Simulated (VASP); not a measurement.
# K5Ga2O6 (a cell with a defect) in VASP: single point with PBE

Aim: the single point of K5Ga2O6 (a cell with a defect) with PBE.

Everything below comes from runs of VASP 6.6.1. Logs are shortened: lines on timing, memory, paths and dates and some standing lists are left out, and cuts for length are marked.

## 1. The cell of the first run

The cell holds a defect, 13 atoms: a = 6.638 Å, b = 6.638 Å, c = 6.528 Å, α = 96.41°, β = 96.41°, γ = 114.43°.

## 2. Single point, PBE

Contents of INCAR:

```
SYSTEM = K5Ga2O6
PREC = Accurate
ENCUT = 520
EDIFF = 1E-6
ISMEAR = -1
SIGMA = 0.05
LREAL = .FALSE.
LASPH = .TRUE.
NELM = 120
ALGO = Normal
ISIF = 2
LWAVE = .FALSE.
LCHARG = .TRUE.
GGA = PE
LELF = .TRUE.
LVHAR = .TRUE.
NELECT = 108.0
NBANDS = 66
GGA_COMPAT = .FALSE.
```

Contents of KPOINTS:

```
regular mesh
0
G
  2 2 2
  0 0 0
```

Contents of POSCAR:

```
K5Ga2O6
1.0
    3.5944700000     -5.5804020000      0.0000000000
    3.5944700000      5.5804020000      0.0000000000
   -1.3460320000      0.0000000000      6.3882120000
K Ga O
5 2 6
Direct
    0.7348734102      0.6251322123      0.3579405317
    0.6949485085      0.2238713352      0.0706300918
    1.0350003828      0.2625291522      0.5739321112
    0.2874159803      0.7946195832      0.4293689690
    0.5127646040      0.5932785168      0.9024590918
    0.9989522115      0.9052313648      0.8356641890
    0.1765173441      0.1485444489      0.1825549935
    1.1169515755      0.6697078106      0.7526519157
    0.8751752012      0.9025567411      0.0863308857
    0.2889070972      0.1942006585      0.8828291860
    0.1095917324      0.3790526064      0.2587735034
    0.4240734615      0.2095727857      0.3872288521
    0.7189020779      0.8763817720      0.6571165766
```

Potentials or basis: VASP PAW PBE potentials, release 64 (K_sv, Ga_d, O).

Command:

```bash
cat potpaw_PBE.64/K_sv/POTCAR potpaw_PBE.64/Ga_d/POTCAR potpaw_PBE.64/O/POTCAR > POTCAR
mpirun -np 1 vasp_std > vasp.out
```

OUTCAR:

```text
SYSTEM = K5Ga2O6
   PREC = Accurate
   ENCUT = 520
   EDIFF = 1E-6
   ISMEAR = -1
   LREAL = .FALSE.
   LASPH = .TRUE.
   NELM = 120
   ISIF = 2
   GGA = PE
   NELECT = 108.0

 ion  position               nearest neighbor table
   1  0.735  0.625  0.358-  13 2.46   9 2.66  12 2.72   2 2.98   5 3.11   4 3.32   6 3.32   4 3.64

   2  0.695  0.224  0.071-  11 2.60  10 2.75   9 2.85  12 2.87   1 2.98   5 3.38   3 3.69
   3  0.035  0.263  0.574-  11 2.31   8 2.63  10 2.68  13 2.72   7 2.95   6 3.02   5 3.34   4 3.52
                             2 3.69
   4  0.287  0.795  0.429-   8 2.56  11 2.56  12 2.58  13 2.88   7 3.27   1 3.32   3 3.52   1 3.64

   5  0.513  0.593  0.902-  10 2.42   9 2.48  13 2.65   1 3.11   6 3.14   3 3.34   2 3.38
   6  0.999  0.905  0.836-   9 1.91  13 2.01  10 2.04   8 2.07   7 2.48   3 3.02   5 3.14   1 3.32

   7  0.177  0.149  0.183-  11 1.80  12 1.87   9 1.96  10 2.18   6 2.48   3 2.95   4 3.27
   8  0.117  0.670  0.753-   6 2.07   4 2.56   3 2.63
   9  0.875  0.903  0.086-   6 1.91   7 1.96   5 2.48   1 2.66   2 2.85
  10  0.289  0.194  0.883-   6 2.04   7 2.18   5 2.42   3 2.68   2 2.75
  11  0.110  0.379  0.259-   7 1.80   3 2.31   4 2.56   2 2.60
  12  0.424  0.210  0.387-   7 1.87   4 2.58   1 2.72   2 2.87
  13  0.719  0.876  0.657-   6 2.01   1 2.46   5 2.65   3 2.72   4 2.88

  LATTYP: Found a base centered monoclinic cell.
 ALAT       =     7.1889400000
 B/A-ratio  =     1.5524964737
 C/A-ratio  =     0.9081283576
 COS(beta)  =    -0.2061784586

  Lattice vectors:

 A1 = (   3.5944700000,  -5.5804020000,   0.0000000000)
 A2 = (   3.5944700000,   5.5804020000,   0.0000000000)
 A3 = (  -1.3460320000,   0.0000000000,   6.3882120000)

Analysis of symmetry for initial positions (statically):
=====================================================================
 Subroutine PRICEL returns:
 Original cell was already a primitive cell.

 Routine SETGRP: Setting up the symmetry group for a
 base centered monoclinic supercell.

 Subroutine GETGRP returns: Found  1 space group operations
 (whereof  1 operations were pure point group operations)
 out of a pool of  4 trial point group operations.

The static configuration has the point symmetry C_1 .

Analysis of symmetry for dynamics (positions and initial velocities):
=====================================================================
 Subroutine PRICEL returns:
 Original cell was already a primitive cell.

 Routine SETGRP: Setting up the symmetry group for a
 base centered monoclinic supercell.

 Subroutine GETGRP returns: Found  1 space group operations
 (whereof  1 operations were pure point group operations)
 out of a pool of  4 trial point group operations.

The dynamic configuration has the point symmetry C_1 .

 Subroutine INISYM returns: Found  1 space group operations
 (whereof  1 operations are pure point group operations),
 and found     1 'primitive' translations

----------------------------------------------------------------------------------------

                                     Primitive cell

  volume of cell :     256.2770

  direct lattice vectors                    reciprocal lattice vectors
     3.594470000 -5.580402000  0.000000000     0.139102566 -0.089599280  0.029309689
     3.594470000  5.580402000  0.000000000     0.139102566  0.089599280  0.029309689
    -1.346032000  0.000000000  6.388212000     0.000000000  0.000000000  0.156538324

  length of vectors
     6.637853649  6.637853649  6.528480275     0.168037533  0.168037533  0.156538324

  position of ions in fractional coordinates (direct lattice)
     0.734873410  0.625132212  0.357940532
     0.694948508  0.223871335  0.070630092
     0.035000383  0.262529152  0.573932111
     0.287415980  0.794619583  0.429368969
     0.512764604  0.593278517  0.902459092
     0.998952211  0.905231365  0.835664189
     0.176517344  0.148544449  0.182554993
     0.116951575  0.669707811  0.752651916
     0.875175201  0.902556741  0.086330886
     0.288907097  0.194200659  0.882829186
     0.109591732  0.379052606  0.258773503
     0.424073462  0.209572786  0.387228852
     0.718902078  0.876381772  0.657116577

  ion indices of the primitive-cell ions
   primitive index   ion index
                 1           1
                 2           2
                 3           3
                 4           4
                 5           5
                 6           6
                 7           7
                 8           8
                 9           9
                10          10
                11          11
                12          12
                13          13

----------------------------------------------------------------------------------------

 KPOINTS: regular mesh

Automatic generation of k-mesh.
 Grid dimensions read from file:
 generate k-points for:    2    2    2

 Generating k-lattice:

  Cartesian coordinates                     Fractional coordinates (reciprocal lattice)
     0.069551283 -0.044799640  0.014654844     0.500000000  0.000000000  0.000000000
     0.069551283  0.044799640  0.014654844     0.000000000  0.500000000  0.000000000
     0.000000000  0.000000000  0.078269162     0.000000000  0.000000000  0.500000000

  Length of vectors
     0.084018767  0.084018767  0.078269162

  Shift w.r.t. Gamma in fractional coordinates (k-lattice)
     0.000000000  0.000000000  0.000000000

 Subroutine IBZKPT returns following result:
 ===========================================

 Found      8 irreducible k-points:

 Following reciprocal coordinates:
            Coordinates               Weight
  0.000000  0.000000  0.000000      1.000000
  0.500000  0.000000  0.000000      1.000000
  0.000000  0.500000  0.000000      1.000000
  0.500000  0.500000  0.000000      1.000000
  0.000000  0.000000  0.500000      1.000000
  0.500000  0.000000  0.500000      1.000000
  0.000000  0.500000  0.500000      1.000000
  0.500000  0.500000  0.500000      1.000000
   k-points           NKPTS =      8   k-points in BZ     NKDIM =      8   number of bands    NBANDS=     66
   number of dos      NEDOS =    301   number of ions     NIONS =     13
   total plane-waves  NPLWV = 125000
   dimension x,y,z NGX =    50 NGY =   50 NGZ =   50
   dimension x,y,z NGXF=   100 NGYF=  100 NGZF=  100
   ions per type =               5   2   6
   NGX,Y,Z   is equivalent  to a cutoff of  12.52, 12.52, 12.73 a.u.
   NGXF,Y,Z  is equivalent  to a cutoff of  25.05, 25.05, 25.46 a.u.
 SYSTEM =  K5Ga2O6
   PREC   = accura    normal or accurate (medium, high low for compatibility)
   ISTART =      0    job   : 0-new  1-cont  2-samecut
   ICHARG =      2    charge: 1-file 2-atom 10-const
   ISPIN  =      1    spin polarized calculation?
   LNONCOLLINEAR =      F non collinear calculations
   LSORBIT =      F    spin-orbit coupling
   LASPH  =      T    aspherical Exc in radial PAW
   ENCUT  =  520.0 eV  38.22 Ry    6.18 a.u.  12.34 12.34 12.14*2*pi/ulx,y,z
   NELM   =    120;   NELMIN=  2; NELMDL= -5     # of ELM steps
   EDIFF  = 0.1E-05   stopping-criterion for ELM
   LREAL  =      F    real-space projection
   EDIFFG = 0.1E-04   stopping-criterion for IOM
   NSW    =      0    number of steps for IOM
   IBRION =     -1    ionic relax: 0-MD 1-quasi-New 2-CG
   NFREE  =      0    steps in history (QN), initial steepest desc. (CG)
   ISIF   =      2    stress and relaxation
   ISYM   =      2    0-nonsym 1-usesym 2-fastsym
   POTIM  = 0.5000    time-step for ionic-motion
   TEBEG  =    0.0;   TEEND  =   0.0 temperature during run
   PSTRESS=    0.0 pullay stress
   NELECT =     108.0000    total number of electrons
   NUPDOWN=      -1.0000    fix difference up-down
   EMIN   =  10.00;   EMAX   =-10.00  energy-range for DOS
   EFERMI =   0.00;   METHOD = LEGACY
   ISMEAR =    -1;   SIGMA  =   0.05  broadening in eV -4-tet -1-fermi 0-gaus
   EFERMI_NEDOS =   21; number of points for ismear=-14 and -15
   IALGO  =     38    algorithm
   IMIX   =      4    mixing-type and parameters
     AMIX     =   0.40;   BMIX     =  1.00
     AMIX_MAG =   1.60;   BMIX_MAG =  1.00
  volume/ion in A,a.u.               =      19.71       133.03
  Fermi-wavevector in a.u.,A,eV,Ry     =   1.227381  2.319414 20.496701  1.506465
  Thomas-Fermi vector in A             =   2.362347
   LORBIT       =      0    0 simple, 1 ext, 2 COOP (PROOUT), +10 PAW based schemes
   GGA     = PE    functional components
   LHFCALC =     F    Hartree Fock is set to
   AEXX    =    0.0000 exact exchange contribution
   IVDW    =     0    specifies the selected vdW correction
   LEPSILON=     F    determine dielectric tensor
   LRPA    =     F    only Hartree local field effects (RPA)
 non-spin polarized calculation
  energy-cutoff  :      520.00
  volume of cell :      256.28
 maximum number of plane-waves:      6918
 NGX is ok and might be reduce to    50
   NGX = 25   NGY = 25   NGZ = 25

 number of electron     107.9999999 magnetization

 Free energy of the ion-electron system (eV)
  ---------------------------------------------------
  ext. energy  EPLUGINS =         0.00000000
  ---------------------------------------------------
  free energy    TOTEN  =       -56.78652247 eV

  energy without entropy =      -56.78652241  energy(sigma->0) =      -56.78652244

 E-fermi :   1.2633     XC(G=0):  -8.5705

 val. band max:        0.3957377315   @ k =   0.0000   0.5000   0.5000
 cond. band min:       2.0610772370   @ k =   0.0000   0.0000   0.0000
 fundamental gap:      1.6653395055
 Fermi energy:         1.2633238397

 k-point     1 :       0.0000    0.0000    0.0000
  band No.  band energies     occupation
      1     -29.5511      2.00000
      2     -29.3364      2.00000
      3     -29.0205      2.00000
      4     -28.3327      2.00000
      5     -27.9743      2.00000
      6     -17.7014      2.00000
[... 541 lines left out ...]
     65       6.7259      0.00000
     66       6.9247      0.00000

------------------------ aborting loop because EDIFF is reached ----------------------------------------

  FORCE on cell =-STRESS in cart. coord.  units (eV):
  Direction    XX          YY          ZZ          XY          YZ          ZX
  --------------------------------------------------------------------------------------
  -------------------------------------------------------------------------------------
  Total        2.1853511      2.3954244     11.8709820      6.3415755      0.6589779     -0.8928171
  in kB       13.6622470     14.9755706     74.2142949     39.6458818      4.1197588     -5.5816608
  external PRESSURE =      34.2840375 kB  Pullay stress =       0.0000000 kB

 VOLUME and BASIS-vectors are now :
 -----------------------------------------------------------------------------
  energy-cutoff  :      520.00
  volume of cell :      256.28
      direct lattice vectors                 reciprocal lattice vectors
     3.594470000 -5.580402000  0.000000000     0.139102566 -0.089599280  0.029309689
     3.594470000  5.580402000  0.000000000     0.139102566  0.089599280  0.029309689
    -1.346032000  0.000000000  6.388212000     0.000000000  0.000000000  0.156538324

 POSITION                                       TOTAL-FORCE (eV/Angst)
 -----------------------------------------------------------------------------------
      4.40670     -0.61240      2.28660        -0.315061     -0.068279      0.739465
      3.20760     -2.62880      0.45120        -0.414538     -0.668585     -0.653029
      0.29693      1.26970      3.66640        -0.403935      0.493726      1.269896
      3.31140      2.83040      2.74290         0.403235     -0.446265      0.487951
      2.76090      0.44930      5.76510        -0.229600      1.047765     -0.795948
      5.71970     -0.52300      5.33840        -0.635879     -1.743623     -2.765295
      0.92270     -0.15610      1.16620         2.388834      0.333672      0.576344
      1.81453      3.08460      4.80810        -0.117636      2.425721      0.563243
      6.27380      0.15280      0.55150         0.709024     -1.110576      0.942679
      0.54820     -0.52850      5.63970        -2.645769      0.056755      1.192138
      1.40810      1.50370      1.65310         0.606669      1.270042     -0.974856
      1.75640     -1.19700      2.47370        -0.401582     -0.276640     -1.181426
      4.84970      0.87880      4.19780         1.056238     -1.313713      0.598839
 -----------------------------------------------------------------------------------
    total drift:                                0.001614     -0.000918      0.000833

  FREE ENERGIE OF THE ION-ELECTRON SYSTEM (eV)
  ---------------------------------------------------
  free  energy   TOTEN  =       -56.7865224650 eV

  energy  without entropy=      -56.7865224116  energy(sigma->0) =      -56.78652244
```

It took 4.4 min on 1 thread of Intel Xeon 8481C, shared host; peak memory 0.4 GiB.

What came out:

| Property | Result |
| --- | --- |
| Free energy | -56.7865 eV |
| Largest force | 3.330 eV/Å |

Forces on the atoms (eV/Å):
```
K   -0.315 -0.068  0.739
K   -0.415 -0.669 -0.653
K   -0.404  0.494  1.270
K    0.403 -0.446  0.488
K   -0.230  1.048 -0.796
Ga  -0.636 -1.744 -2.765
Ga   2.389  0.334  0.576
O   -0.118  2.426  0.563
O    0.709 -1.111  0.943
O   -2.646  0.057  1.192
O    0.607  1.270 -0.975
O   -0.402 -0.277 -1.181
O    1.056 -1.314  0.599
```

Levels at points of the mesh, in eV from the Fermi level:
```
           k point  band 52  band 53  band 54  band 55  band 56  band 57
(0.00, 0.00, 0.00)    -1.18    -0.97    -0.94     0.80     3.39     3.69
(0.50, 0.00, 0.00)    -1.18    -1.01    -0.93     2.02     2.76     3.55
(0.00, 0.50, 0.00)    -1.07    -1.02    -0.90     1.86     2.77     3.59
(0.50, 0.50, 0.00)    -1.10    -1.04    -0.92     1.93     3.10     3.57
(0.00, 0.00, 0.50)    -1.12    -1.01    -0.97     1.93     2.44     3.60
(0.50, 0.00, 0.50)    -1.18    -1.03    -0.98     2.32     3.06     3.29
(0.00, 0.50, 0.50)    -1.16    -0.96    -0.87     2.22     2.88     3.48
(0.50, 0.50, 0.50)    -1.17    -1.02    -0.88     2.27     3.20     3.40
```

Caveat: the k points lie up to 0.53 Å⁻¹ apart; the cell carries a net charge on a neutralising background, which shifts energy and pressure; the cell is charged against a uniform background, so pressure and absolute levels hang on convention; the atoms stand as in a frame of molecular dynamics.
